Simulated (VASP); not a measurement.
# Which magnetic order does HoB2C2 take?, part 2 of 3

Is HoB2C2 a ferromagnet or an antiferromagnet at this level? The start is a cell from a database of measured crystal structures.

VASP 6.6.1, plane waves and PAW; the level of theory is named at each step.

So far: The structure; Magnetic order, 10 atoms.

## (3) Magnetic order, 10 atoms (run 2)

This step: PBE, DFT+U (Ho f 6 eV), spin-polarised, from moments of both signs; plane waves and PAW (Ho, B, C) (VASP 6.6.1).

File INCAR:

```
SYSTEM = HoB2C2
PREC = Normal
ENCUT = 480
EDIFF = 1E-06
NELM = 150
ISMEAR = -1
SIGMA = 0.05
LREAL = .FALSE.
ALGO = Normal
GGA = PE
NBANDS = 47
ISPIN = 2
MAGMOM = 4 -4 0 0 0 0 0 0 0 0
LDAU = .TRUE.
LDAUTYPE = 2
LDAUL = 3 -1 -1
LDAUU = 6 0 0
LDAUJ = 0 0 0
LDAUPRINT = 1
LASPH = .TRUE.
LMAXMIX = 6
AMIX = 0.2
BMIX = 1E-04
AMIX_MAG = 0.8
BMIX_MAG = 1E-04
LORBIT = 11
LWAVE = .FALSE.
LCHARG = .TRUE.
KPAR = 4
```

File POSCAR:

```
HoB2C2
1.0
    5.3414000000      0.0000000000      0.0000000000
    0.0000000000      5.3414000000      0.0000000000
    0.0000000000      0.0000000000      3.5361000000
Ho B C
2 4 4
Direct
    0.0000000000      0.0000000000      0.0000000000
    0.5000000000      0.5000000000      0.0000000000
    0.3626000000      0.8626000000      0.5000000000
    0.1374000000      0.3626000000      0.5000000000
    0.6374000000      0.1374000000      0.5000000000
    0.8626000000      0.6374000000      0.5000000000
    0.1620000000      0.6620000000      0.5000000000
    0.3380000000      0.1620000000      0.5000000000
    0.8380000000      0.3380000000      0.5000000000
    0.6620000000      0.8380000000      0.5000000000
```

File KPOINTS:

```
Automatic mesh
0
Gamma
8 8 12
0 0 0
```

PAW data sets: Ho, B and C (PBE family, release 64).

Run with:

```bash
> mpirun -np 4 vasp_std
```

Log:

```text
[... set-up lines as in an earlier step ...]
 entering main loop
       N       E                     dE             d eps       ncg     rms          rms(c)
DAV:   1     0.544163134616E+03    0.54416E+03   -0.24647E+04 31291   0.704E+03
DAV:   2     0.518116511221E+02   -0.49235E+03   -0.44869E+03 31573   0.939E+02
DAV:   3    -0.626352877279E+02   -0.11445E+03   -0.10943E+03 29927   0.248E+02
DAV:   4    -0.757758765329E+02   -0.13141E+02   -0.12830E+02 34352   0.690E+01
DAV:   5    -0.785271313272E+02   -0.27513E+01   -0.27275E+01 38184   0.300E+01    0.662E+01
DAV:   6    -0.919350133232E+02   -0.13408E+02   -0.21983E+02 29539   0.333E+02    0.299E+02
DAV:   7    -0.862637434022E+02    0.56713E+01   -0.14965E+01 34856   0.629E+01    0.229E+02
DAV:   8    -0.750933316939E+02    0.11170E+02   -0.25125E+01 29784   0.102E+02    0.146E+02
DAV:   9    -0.810589097113E+02   -0.59656E+01   -0.16347E+02 33202   0.295E+02    0.127E+02
DAV:  10    -0.734143828758E+02    0.76445E+01   -0.39691E+02 32137   0.220E+02    0.102E+02
DAV:  11    -0.732091561849E+02    0.20523E+00   -0.76501E+00 35136   0.516E+01    0.746E+01
DAV:  12    -0.772217346821E+02   -0.40126E+01   -0.16922E+00 34019   0.731E+01    0.597E+01
DAV:  13    -0.746225288589E+02    0.25992E+01   -0.21370E+01 27960   0.187E+02    0.386E+01
DAV:  14    -0.753878028110E+02   -0.76527E+00   -0.88216E+00 38632   0.558E+01    0.303E+01
DAV:  15    -0.757550180340E+02   -0.36722E+00   -0.64358E+00 28987   0.100E+02    0.165E+01
DAV:  16    -0.759897527373E+02   -0.23473E+00   -0.21626E+00 37896   0.227E+01    0.739E+00
DAV:  17    -0.763763022311E+02   -0.38655E+00   -0.90483E-01 31356   0.420E+01    0.116E+01
DAV:  18    -0.765991578459E+02   -0.22286E+00   -0.26358E-01 37328   0.194E+01    0.131E+01
DAV:  19    -0.766146175690E+02   -0.15460E-01   -0.12532E-01 30209   0.139E+00    0.131E+01
DAV:  20    -0.766164291253E+02   -0.18116E-02   -0.16950E-02 38752   0.892E-01    0.131E+01
DAV:  21    -0.767286251996E+02   -0.11220E+00   -0.31923E-02 31850   0.862E+00    0.121E+01
DAV:  22    -0.762999667538E+02    0.42866E+00   -0.91312E-02 26768   0.177E+01    0.129E+01
DAV:  23    -0.770244177791E+02   -0.72445E+00   -0.19332E-01 27106   0.170E+01    0.131E+01
DAV:  24    -0.776355403568E+02   -0.61112E+00   -0.56138E-01 36121   0.277E+01    0.131E+01
DAV:  25    -0.777262361212E+02   -0.90696E-01   -0.11717E-01 37024   0.101E+01    0.125E+01
DAV:  26    -0.777550359367E+02   -0.28800E-01   -0.31690E-02 39384   0.301E+00    0.121E+01
DAV:  27    -0.777675538805E+02   -0.12518E-01   -0.95647E-03 39280   0.311E+00    0.121E+01
DAV:  28    -0.777741739343E+02   -0.66201E-02   -0.31932E-03 39336   0.928E-01    0.121E+01
DAV:  29    -0.777810582579E+02   -0.68843E-02   -0.16976E-03 38864   0.124E+00    0.119E+01
DAV:  30    -0.777903772958E+02   -0.93190E-02   -0.19863E-03 35792   0.316E+00    0.110E+01
[...]
DAV:  79    -0.778054648064E+02   -0.72630E-04   -0.89405E-05 35952   0.414E-01    0.213E-01
DAV:  80    -0.778055589530E+02   -0.94147E-04   -0.24555E-04 35761   0.735E-01    0.110E-01
DAV:  81    -0.778055984424E+02   -0.39489E-04   -0.84703E-05 38576   0.221E-01    0.837E-02
DAV:  82    -0.778056300663E+02   -0.31624E-04   -0.30868E-05 25770   0.223E-01    0.390E-02
DAV:  83    -0.778056756529E+02   -0.45587E-04   -0.23676E-05 23824   0.232E-01    0.332E-02
DAV:  84    -0.778057022363E+02   -0.26583E-04   -0.28784E-05 26216   0.128E-01    0.462E-02
DAV:  85    -0.778057238889E+02   -0.21653E-04   -0.15908E-05 23688   0.113E-01    0.470E-02
DAV:  86    -0.778057258094E+02   -0.19206E-05   -0.39291E-05 30324   0.288E-02    0.617E-02
DAV:  87    -0.778057084279E+02    0.17382E-04   -0.32737E-06 19354   0.960E-02    0.726E-02
DAV:  88    -0.778057033389E+02    0.50889E-05   -0.69547E-07 15151   0.320E-02    0.792E-02
DAV:  89    -0.778057017744E+02    0.15645E-05   -0.14105E-06 16435   0.160E-02    0.823E-02
DAV:  90    -0.778057013688E+02    0.40559E-06   -0.98505E-07 17184   0.103E-02
   1 F= -.77805701E+02 E0= -.77763179E+02  d E =-.850452E-01  mag=    -0.0000
```

It took 8.8 min on 4 MPI ranks of Intel Xeon 6975P-C (Granite Rapids), shared host; peak memory 2.7 GiB.

OUTCAR, selected parts (step 3):

```text
 Found    105 irreducible k-points:

   NELECT =      70.0000    total number of electrons

atom =   1  type =  1  l = 3

 onsite density matrix

spin component  1

  0.9872  0.0000  0.0003 -0.0000  0.0007 -0.0000  0.0000
  0.0000  0.9933  0.0000  0.0000 -0.0000  0.0046  0.0000
  0.0003  0.0000  0.9906 -0.0000 -0.0000 -0.0000  0.0007
 -0.0000  0.0000 -0.0000  0.9866 -0.0000 -0.0000 -0.0000
  0.0007 -0.0000 -0.0000 -0.0000  0.9906  0.0000 -0.0003
 -0.0000  0.0046 -0.0000 -0.0000  0.0000  0.9890 -0.0000
  0.0000  0.0000  0.0007 -0.0000 -0.0003 -0.0000  0.9872

spin component  2

  0.5400 -0.0000  0.0531  0.0000 -0.3579 -0.0000  0.0000
 -0.0000  0.5482 -0.0000  0.0000  0.0000 -0.4794  0.0000
  0.0531 -0.0000  0.2468 -0.0000  0.0000 -0.0000 -0.3579
  0.0000  0.0000 -0.0000  0.9779  0.0000  0.0000  0.0000
 -0.3579  0.0000  0.0000  0.0000  0.2468 -0.0000 -0.0531
 -0.0000 -0.4794 -0.0000  0.0000 -0.0000  0.4381  0.0000
  0.0000  0.0000 -0.3579  0.0000 -0.0531  0.0000  0.5400

 occupancies and eigenvectors

  o =  0.0030  v =  0.0000  0.0000  0.0000  0.0000  0.0000  0.0000  0.0000 -0.0700 -0.0000  0.8291  0.0000  0.0179 -0.0000  0.5544      0.0000  0.0000  0.0000  0.0000  0.0000  0.0000  0.0000  0.0000  0.0000  0.0000  0.0000  0.0000  0.0000  0.0000
  o =  0.0030  v =  0.0000  0.0000  0.0000  0.0000  0.0000  0.0000  0.0000  0.5544  0.0000 -0.0179  0.0000  0.8291  0.0000  0.0700      0.0000  0.0000  0.0000  0.0000  0.0000  0.0000  0.0000  0.0000  0.0000  0.0000  0.0000  0.0000  0.0000  0.0000
  o =  0.0106  v =  0.0000  0.0000  0.0000  0.0000  0.0000  0.0000  0.0000  0.0000 -0.6655 -0.0000  0.0000  0.0000 -0.7464 -0.0000      0.0000  0.0000  0.0000  0.0000  0.0000  0.0000  0.0000  0.0000  0.0000  0.0000  0.0000  0.0000  0.0000  0.0000
  o =  0.7838  v =  0.0000  0.0000  0.0000  0.0000  0.0000  0.0000  0.0000  0.8147 -0.0000  0.1838  0.0000 -0.5277  0.0000 -0.1550      0.0000  0.0000  0.0000  0.0000  0.0000  0.0000  0.0000  0.0000  0.0000  0.0000  0.0000  0.0000  0.0000  0.0000
  o =  0.7838  v =  0.0000  0.0000  0.0000  0.0000  0.0000  0.0000  0.0000 -0.1550 -0.0000  0.5277  0.0000  0.1838  0.0000 -0.8147      0.0000  0.0000  0.0000  0.0000  0.0000  0.0000  0.0000  0.0000  0.0000  0.0000  0.0000  0.0000  0.0000  0.0000
  o =  0.9757  v =  0.0000  0.0000  0.0000  0.0000  0.0000  0.0000  0.0000  0.0000  0.7464 -0.0000  0.0000 -0.0000 -0.6655 -0.0000      0.0000  0.0000  0.0000  0.0000  0.0000  0.0000  0.0000  0.0000  0.0000  0.0000  0.0000  0.0000  0.0000  0.0000
  o =  0.9779  v =  0.0000  0.0000  0.0000  0.0000  0.0000  0.0000  0.0000 -0.0000  0.0000  0.0000 -1.0000  0.0000 -0.0000 -0.0000      0.0000  0.0000  0.0000  0.0000  0.0000  0.0000  0.0000  0.0000  0.0000  0.0000  0.0000  0.0000  0.0000  0.0000
  o =  0.9860  v = -0.0000 -0.5385  0.0000  0.0000  0.0000  0.8427 -0.0000  0.0000  0.0000  0.0000  0.0000  0.0000  0.0000  0.0000      0.0000  0.0000  0.0000  0.0000  0.0000  0.0000  0.0000  0.0000  0.0000  0.0000  0.0000  0.0000  0.0000  0.0000
  o =  0.9866  v = -0.0000 -0.0000  0.0000 -1.0000 -0.0000  0.0000 -0.0000  0.0000  0.0000  0.0000  0.0000  0.0000  0.0000  0.0000      0.0000  0.0000  0.0000  0.0000  0.0000  0.0000  0.0000  0.0000  0.0000  0.0000  0.0000  0.0000  0.0000  0.0000
  o =  0.9871  v = -0.0103  0.0000  0.2032  0.0000 -0.0830 -0.0000 -0.9756  0.0000  0.0000  0.0000  0.0000  0.0000  0.0000  0.0000      0.0000  0.0000  0.0000  0.0000  0.0000  0.0000  0.0000  0.0000  0.0000  0.0000  0.0000  0.0000  0.0000  0.0000
  o =  0.9871  v = -0.9756  0.0000  0.0830 -0.0000  0.2032 -0.0000  0.0103  0.0000  0.0000  0.0000  0.0000  0.0000  0.0000  0.0000      0.0000  0.0000  0.0000  0.0000  0.0000  0.0000  0.0000  0.0000  0.0000  0.0000  0.0000  0.0000  0.0000  0.0000
  o =  0.9907  v =  0.2100 -0.0000  0.1011 -0.0000  0.9704 -0.0000 -0.0637  0.0000  0.0000  0.0000  0.0000  0.0000  0.0000  0.0000      0.0000  0.0000  0.0000  0.0000  0.0000  0.0000  0.0000  0.0000  0.0000  0.0000  0.0000  0.0000  0.0000  0.0000
  o =  0.9907  v = -0.0637  0.0000 -0.9704 -0.0000  0.1011  0.0000 -0.2100  0.0000  0.0000  0.0000  0.0000  0.0000  0.0000  0.0000      0.0000  0.0000  0.0000  0.0000  0.0000  0.0000  0.0000  0.0000  0.0000  0.0000  0.0000  0.0000  0.0000  0.0000
  o =  0.9962  v = -0.0000 -0.8427 -0.0000 -0.0000 -0.0000 -0.5385 -0.0000  0.0000  0.0000  0.0000  0.0000  0.0000  0.0000  0.0000      0.0000  0.0000  0.0000  0.0000  0.0000  0.0000  0.0000  0.0000  0.0000  0.0000  0.0000  0.0000  0.0000  0.0000

atom =   2  type =  1  l = 3

 onsite density matrix

spin component  1

  0.5400 -0.0000  0.0531 -0.0000  0.3579  0.0000 -0.0000
 -0.0000  0.5482 -0.0000  0.0000 -0.0000  0.4794 -0.0000
  0.0531 -0.0000  0.2468  0.0000 -0.0000  0.0000  0.3579
 -0.0000  0.0000  0.0000  0.9779  0.0000  0.0000 -0.0000
  0.3579 -0.0000 -0.0000  0.0000  0.2468 -0.0000 -0.0531
  0.0000  0.4794  0.0000  0.0000 -0.0000  0.4381  0.0000
 -0.0000 -0.0000  0.3579 -0.0000 -0.0531  0.0000  0.5400

spin component  2

  0.9872 -0.0000  0.0003  0.0000 -0.0007  0.0000  0.0000
 -0.0000  0.9933 -0.0000 -0.0000  0.0000 -0.0046 -0.0000
  0.0003 -0.0000  0.9906  0.0000  0.0000  0.0000 -0.0007
  0.0000 -0.0000  0.0000  0.9866 -0.0000 -0.0000  0.0000
 -0.0007  0.0000  0.0000 -0.0000  0.9906 -0.0000 -0.0003
  0.0000 -0.0046  0.0000 -0.0000 -0.0000  0.9890  0.0000
[...]
o =  0.9866  v =  0.0000  0.0000  0.0000  0.0000  0.0000  0.0000  0.0000  0.0000  0.0000 -0.0000 -1.0000 -0.0000  0.0000 -0.0000      0.0000  0.0000  0.0000  0.0000  0.0000  0.0000  0.0000  0.0000  0.0000  0.0000  0.0000  0.0000  0.0000  0.0000
  o =  0.9871  v =  0.0000  0.0000  0.0000  0.0000  0.0000  0.0000  0.0000  0.9733  0.0000 -0.0988  0.0000  0.1960  0.0000 -0.0669      0.0000  0.0000  0.0000  0.0000  0.0000  0.0000  0.0000  0.0000  0.0000  0.0000  0.0000  0.0000  0.0000  0.0000
  o =  0.9871  v =  0.0000  0.0000  0.0000  0.0000  0.0000  0.0000  0.0000 -0.0669 -0.0000 -0.1960  0.0000 -0.0988 -0.0000 -0.9733      0.0000  0.0000  0.0000  0.0000  0.0000  0.0000  0.0000  0.0000  0.0000  0.0000  0.0000  0.0000  0.0000  0.0000
  o =  0.9907  v =  0.0000  0.0000  0.0000  0.0000  0.0000  0.0000  0.0000  0.0144 -0.0000 -0.8726  0.0000 -0.4364 -0.0000  0.2190      0.0000  0.0000  0.0000  0.0000  0.0000  0.0000  0.0000  0.0000  0.0000  0.0000  0.0000  0.0000  0.0000  0.0000
  o =  0.9907  v =  0.0000  0.0000  0.0000  0.0000  0.0000  0.0000  0.0000  0.2190  0.0000  0.4364 -0.0000 -0.8726 -0.0000 -0.0144      0.0000  0.0000  0.0000  0.0000  0.0000  0.0000  0.0000  0.0000  0.0000  0.0000  0.0000  0.0000  0.0000  0.0000
  o =  0.9962  v =  0.0000  0.0000  0.0000  0.0000  0.0000  0.0000  0.0000 -0.0000  0.8427  0.0000  0.0000  0.0000 -0.5385  0.0000      0.0000  0.0000  0.0000  0.0000  0.0000  0.0000  0.0000  0.0000  0.0000  0.0000  0.0000  0.0000  0.0000  0.0000

 E-fermi :   5.3305

 spin component 1
 k-point     1 :       0.0000    0.0000    0.0000
  band No.  band energies     occupation
    ...
     31       3.9229      1.00000
     32       4.0325      1.00000
     33       4.2279      1.00000
     34       5.2508      0.83098
     35       5.2508      0.83098
     36       5.5644      0.00921
     37       7.5369      0.00000
     38       7.7977      0.00000
     39       8.1637      0.00000
     40       8.1637      0.00000
    ...

 k-point     2 :       0.1250    0.0000    0.0000
  band No.  band energies     occupation
    ...
     31       3.7575      1.00000
     32       4.0290      1.00000
     33       4.5341      1.00000
     34       5.2395      0.86045
     35       5.2589      0.80705
     36       5.6396      0.00206
     37       7.1038      0.00000
     38       7.7270      0.00000
     39       8.2693      0.00000
     40       9.0469      0.00000
    ...

 k-point     3 :       0.2500    0.0000    0.0000
  band No.  band energies     occupation
    ...
     31       3.5708      1.00000
     32       4.0180      1.00000
     33       4.8842      0.99987
     34       5.2221      0.89726
     35       5.2736      0.75718
     36       5.8888      0.00001
     37       6.7529      0.00000
     38       8.1313      0.00000
     39       8.5097      0.00000
     40       8.8081      0.00000
    ...

 k-point     4 :       0.3750    0.0000    0.0000
  band No.  band energies     occupation
    ...
     31       3.7391      1.00000
     32       4.0115      1.00000
     33       4.6371      1.00000
     34       5.2115      0.91521
     35       5.2829      0.72129
     36       6.3389      0.00000
     37       7.2624      0.00000
     38       7.7757      0.00000
     39       8.5833      0.00000
     40       8.6940      0.00000
    ...

  Total        3.1005345      3.1005345      6.6049021      0.0000000      0.0000000      0.0000000
  in kB       49.2393609     49.2393609    104.8919652      0.0000000      0.0000000      0.0000000
  external PRESSURE =      67.7902290 kB  Pullay stress =       0.0000000 kB

 POSITION                                       TOTAL-FORCE (eV/Angst)
 -----------------------------------------------------------------------------------
      0.00000      0.00000      0.00000         0.000000      0.000000      0.000000
      2.67070      2.67070      0.00000         0.000000      0.000000      0.000000
      1.93679      4.60749      1.76805         0.090452      0.090452      0.000000
      0.73391      1.93679      1.76805        -0.090452      0.090452      0.000000
      3.40461      0.73391      1.76805        -0.090452     -0.090452     -0.000000
      4.60749      3.40461      1.76805         0.090452     -0.090452     -0.000000
      0.86531      3.53601      1.76805        -0.208985     -0.208985      0.000000
      1.80539      0.86531      1.76805         0.208985     -0.208985     -0.000000
      4.47609      1.80539      1.76805         0.208985      0.208985     -0.000000
      3.53601      4.47609      1.76805        -0.208985      0.208985      0.000000
 -----------------------------------------------------------------------------------
    total drift:                                0.000000      0.000000     -0.000000

  FREE ENERGIE OF THE ION-ELECTRON SYSTEM (eV)
  ---------------------------------------------------
  free  energy   TOTEN  =       -77.8057013688 eV

  energy  without entropy=      -77.7206561644  energy(sigma->0) =      -77.76317877

 total charge
# of ion       s       p       d       f       tot
--------------------------------------------------
    1        2.043   5.786   0.417  10.453  18.699
    2        2.043   5.786   0.417  10.453  18.699
    3        0.710   1.368   0.000   0.000   2.077
    4        0.710   1.368   0.000   0.000   2.077
    5        0.710   1.368   0.000   0.000   2.077
    6        0.710   1.368   0.000   0.000   2.077
    7        0.849   1.709   0.000   0.000   2.558
    8        0.849   1.709   0.000   0.000   2.558
    9        0.849   1.709   0.000   0.000   2.558
   10        0.849   1.709   0.000   0.000   2.558
--------------------------------------------------
tot         10.323  23.879   0.833  20.905  55.941

 magnetization (x)
# of ion       s       p       d       f       tot
--------------------------------------------------
    1        0.000  -0.028   0.017   3.385   3.375
    2       -0.000   0.028  -0.017  -3.385  -3.375
    3        0.000   0.000   0.000   0.000   0.000
    4        0.000   0.000   0.000   0.000   0.000
    5        0.000   0.000   0.000   0.000   0.000
    6        0.000   0.000   0.000   0.000   0.000
    7        0.000   0.000   0.000   0.000   0.000
    8        0.000   0.000   0.000   0.000   0.000
    9        0.000   0.000   0.000   0.000   0.000
   10        0.000   0.000   0.000   0.000   0.000
--------------------------------------------------
tot          0.000   0.000   0.000   0.000   0.000

[... 9 parts as in an earlier step ...]

[... 4 further parts left out ...]
```

The magnetic state follows from one typed start and may not be the lowest. DFT+U on an f shell has many metastable occupations, and no search among them was made.

Numbers from this step:

```yaml
electronic_cycles: 90
electrons: 70
free_energy_toten: -77.8057 eV
energy_at_zero_smearing: -77.7632 eV
fermi_energy: 5.330 eV
metallic: yes
```

Spin moment in the PAW sphere by atom:

```csv
atom,spin moment in the PAW sphere (μB)
Ho1,3.38
Ho2,-3.38
B3,0.00
B4,0.00
B5,0.00
B6,0.00
C7,0.00
C8,0.00
C9,0.00
C10,0.00
```

Force by atom:

```csv
atom,x (eV/Å),y (eV/Å),z (eV/Å),size
Ho1,0.000,0.000,0.000,0.000
Ho2,0.000,0.000,0.000,0.000
B3,0.090,0.090,0.000,0.128
B4,-0.090,0.090,0.000,0.128
B5,-0.090,-0.090,0.000,0.128
B6,0.090,-0.090,0.000,0.128
C7,-0.209,-0.209,0.000,0.296
C8,0.209,-0.209,0.000,0.296
C9,0.209,0.209,0.000,0.296
C10,-0.209,0.209,0.000,0.296
```

Spin density in the ab plane at fractional z = 0.500, with atoms of B and C within 0.2 Å of it.

Values in units of 1e-3 e/Å³, 15 rows by 15 columns, each cell a mean:
```
 1.0  1.0  0.2 -0.5 -0.7  0.1  0.2 -0.1  0.0 -0.2 -1.1 -1.3 -0.4  0.4  1.2
 0.7  0.2 -0.3 -0.9 -1.1 -0.1 -0.2 -0.1  0.2  0.1 -1.6 -2.5 -1.0 -0.1  0.6
-0.2 -0.6 -1.2 -1.2 -0.6  0.6  0.5  0.5  1.1  1.7  0.1 -1.9 -1.3 -0.6 -0.3
-0.8 -1.8 -2.6 -1.0  0.6  1.2  0.9  0.7  1.2  2.4  2.1  0.0 -0.9 -1.1 -0.7
-0.7 -1.4 -1.2  1.4  1.9  0.9  0.4  0.2  0.3  0.8  1.3  1.0  0.1 -0.6 -0.4
-0.1 -0.1  0.6  2.4  1.8  0.3 -0.4 -0.9 -0.6  0.0  0.6  1.1  0.7  0.0  0.3
 0.0  0.0  0.6  1.3  0.8  0.1 -1.2 -0.9 -1.1 -0.8  0.2  0.7  0.4 -0.2  0.0
 0.0 -0.1  0.1  0.7  0.5 -0.2 -1.1 -0.8 -1.0 -0.8  0.2  0.8  0.8  0.1 -0.1
 0.1  0.0  0.0  0.9  0.7  0.1 -0.8 -1.3 -1.0 -0.2  0.5  1.8  1.4  0.2  0.0
-0.1  0.0  0.0  1.0  1.1  0.6  0.2 -0.1 -0.2  0.3  1.2  2.7  1.4 -0.5 -0.6
-0.7 -0.9 -1.0 -0.1  1.2  2.1  1.3  0.6  0.5  0.9  1.2  0.8 -1.5 -2.6 -1.5
-0.4 -0.7 -1.0 -1.3 -0.3  2.4  1.9  0.9  0.7  1.0  0.6 -0.6 -1.7 -1.7 -0.8
 0.3  0.0 -0.6 -1.9 -2.6  0.0  0.7  0.4  0.0  0.1 -0.5 -1.1 -0.9 -0.4  0.0
 1.1  0.8 -0.2 -1.1 -2.0 -0.7  0.0 -0.1 -0.1  0.2 -0.5 -0.9 -0.4  0.3  1.2
 0.7  1.3  0.2 -0.5 -0.9 -0.4  0.1  0.0  0.1  0.1 -0.5 -0.7 -0.2  0.8  0.9
```
Columns run along a (5.3 Å), rows up along b (5.3 Å). Atoms in or near the plane, at fractional coordinates: B at (0.36, 0.86), B at (0.14, 0.36), B at (0.64, 0.14), B at (0.86, 0.64), C at (0.16, 0.66), C at (0.34, 0.16), C at (0.84, 0.34), C at (0.66, 0.84).

Valence density in the ab plane at fractional z = 0.500, with atoms of B and C within 0.2 Å of it. It is the smooth field of the valence electrons, not physical close to the nuclei.

Ten even steps from '0' (0.1 e/Å³) to '9' (1.8 e/Å³), each cell a mean:
```
000134434784100
001232357997310
123553357998421
367874334688533
698962111245434
589841000013324
357630000013443
245420000013663
433320000025985
532432100137898
434676422258986
223699854356643
002598964234211
001379744333100
000256433553100
```
Columns run along a (5.3 Å), rows up along b (5.3 Å). Atoms in or near the plane, at fractional coordinates: B at (0.36, 0.86), B at (0.14, 0.36), B at (0.64, 0.14), B at (0.86, 0.64), C at (0.16, 0.66), C at (0.34, 0.16), C at (0.84, 0.34), C at (0.66, 0.84).

The largest moment at the end is 3.38 μB, and the moments of the cell sum to 0.00 μB.

[end of part 2 of 3]

[Lines on the potential files, build, host, timing and source positions are cut from VASP's logs without a mark.]

[Logs are printed without paths, hosts, clocks, repeated set-up lines and the standing remarks that a program may print on its own settings, such as how far it seeks lower states.]

[Hosts, paths, dates, database ids (printed as entryN), source tags and the programs' standing remarks are cut or masked in the printed files.]

[Runs that stopped without an error message from VASP are left out.]

[In band tables of VASP the shares of atoms and orbitals are scaled to a sum of 1 inside the atoms' spheres.]
